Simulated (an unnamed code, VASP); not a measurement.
TiHg: VASP beside the unnamed code

```
Ti Hg
1.0
     3.00900    0.00000    0.00000
     0.00000    3.00900    0.00000
     0.00000    0.00000    4.04100
Ti Hg
1 1
Cartesian
  1.5045 1.5045 2.0205
  0.0000 0.0000 0.0000
```

Alike in both runs: task single point; functional PBE; k mesh 14 × 14 × 10; occupations fermi-dirac, width 0.08 eV; no spin polarisation.

```csv
,VASP,unnamed code
version,VASP 6.6.1,unnamed code
potentials or method,"VASP PAW PBE potentials, release 64 (Ti_sv, Hg), cutoff 520 eV","all-electron LAPW, scalar-relativistic"
```

VASP gave:

```
pressure (GPa)                                  : 3.2
largest component of the traceless stress (GPa) : 0.43
```

Task: Which values does the unnamed code return?

Result: Pressure (GPa): 2.8; largest component of the traceless stress (GPa): 0.52.

The unnamed code ran all-electron here, so the differences hold the error of VASP's frozen core and of both bases.

The runs have no spin-orbit coupling, so splittings on Hg are missing.

How long it took:

- unnamed code: 73 s of wall time on 1 thread of an Arm Neoverse V1, started by `dft run input.yaml --threads 1 --pin off --max-ram 2048MiB --backend cpu --events-out ev --progress --plain --runs-dir out`.

Each run was timed once on a host shared with other jobs, which can slow it. A time includes anything else that the run computed. The unnamed code was a development build. These times show the scale of the cost.
